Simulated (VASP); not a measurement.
Write the native input for VASP 6.6.1 that does the following.

```yaml
Task: single point
Functional: PBEsol
Potentials_or_basis: VASP PAW PBE potentials, release 64 (Ta_sv_GW, O)
Cutoff: 700 eV
k_mesh: 8 × 8 × 6
Occupations: gaussian, width 0.05 eV
Spin: no spin polarisation
Dipole_correction: no
Further_INCAR_settings: ALGO = Normal; EDIFF = 1e-06; NBANDS = 37
```

The structure of Ta2O5 lies in POSCAR:

```
Ta2O5
1.0
    2.9621467559     -2.5380406594      0.0166874682
    2.9621467559      2.5380406594      0.0166874682
   -2.6788125954      0.0000000000      5.0872750641
Ta O
2 5
Direct
    0.2312115468      0.1509661098      0.2922341406
    0.8490338902      0.7687884532      0.7077658594
    0.6331897694      0.2241584648      0.6514832749
    0.2412721201      0.1119475761      0.9563142977
    0.2730366396      0.7365477021      0.5032230932
    0.8880524239      0.7587278799      0.0436857023
    0.7758415352      0.3668102306      0.3485167251
```

This cell differs from its parent crystal: atom 5 (O) moved -0.033 Å towards its neighbour atom 1 (Ta) at 2.147 Å.

The input as run:

INCAR

```
SYSTEM = Ta2O5
PREC = Accurate
ENCUT = 700
EDIFF = 1E-6
ISMEAR = 0
SIGMA = 0.05
LREAL = .FALSE.
LASPH = .TRUE.
NELM = 120
ALGO = Normal
ISIF = 2
LWAVE = .FALSE.
LCHARG = .FALSE.
GGA = PS
NBANDS = 37
GGA_COMPAT = .FALSE.
```

KPOINTS

```
regular mesh
0
G
  8 8 6
  0 0 0
```

Potentials or basis: VASP PAW PBE potentials, release 64 (Ta_sv_GW, O).

Command:

```console
$ cat potpaw_PBE.64/Ta_sv_GW/POTCAR potpaw_PBE.64/O/POTCAR > POTCAR
$ mpirun -np 1 vasp_std > vasp.out
```

It gave:

The pressure is 0.0 GPa. The largest force is 0.527 eV/Å. The band gap on the k mesh is 2.37 eV (least direct gap 2.89 eV).

Caveat: the cell differs from its parent crystal (atom 5 (O) moved -0.033 Å towards its neighbour atom 1 (Ta) at 2.147 Å); the PAW data sets were made with another functional, which shifts forces and pressure a little; spin-orbit coupling is left out, which moves the levels of the heavy elements.

Run time: 7.2 min on 1 thread of Intel(R) Xeon(R) 6975P-C (Granite Rapids) (shared host), peak memory 0.76 GiB.
